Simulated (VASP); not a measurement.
# InCo3N: equation of state with PBE

Crystal: InCo3N.

```xyz
5
Lattice="3.8271 0.0000 0.0000 0.0000 3.8271 0.0000 0.0000 0.0000 3.8271" Properties=species:S:1:pos:R:3 pbc="T T T"
In    0.0000    0.0000    0.0000
Co    0.0000    1.9136    1.9136
Co    1.9136    0.0000    1.9136
Co    1.9136    1.9136    0.0000
N     1.9136    1.9136    1.9136
```

The cell comes from a database or a generator and needn't be the stable form of this composition.

```json
{
  "Program": "VASP 6.6.1",
  "Task": "equation of state",
  "Functional": "PBE",
  "Potentials or basis": "VASP PAW PBE potentials, release 64 (In_d, Co, N)",
  "Cutoff": "520 eV",
  "k mesh": "7 × 7 × 7",
  "Occupations": "fermi-dirac, width 0.05 eV",
  "Spin": "collinear spin, ferromagnetic start",
  "Starting moments": "[0.0, 2.0, 2.0, 2.0, 0.0] μB"
}
```

The equilibrium volume is 11.40 Å³/atom. The bulk modulus is 196 GPa and the pressure derivative of the bulk modulus is 4.8.

Energy against volume, from the lowest point:
```
volume (Å³/atom)  energy (meV/atom)
          10.538              46.11
          10.762              24.13
          10.987               9.67
          11.211               1.86
          11.435               0.00
          11.659               3.44
          11.884              11.63
```

All runs of the series together: 9.6 min on 1 thread of Intel(R) Xeon(R) Platinum 8559C (Emerald Rapids), on a shared host.
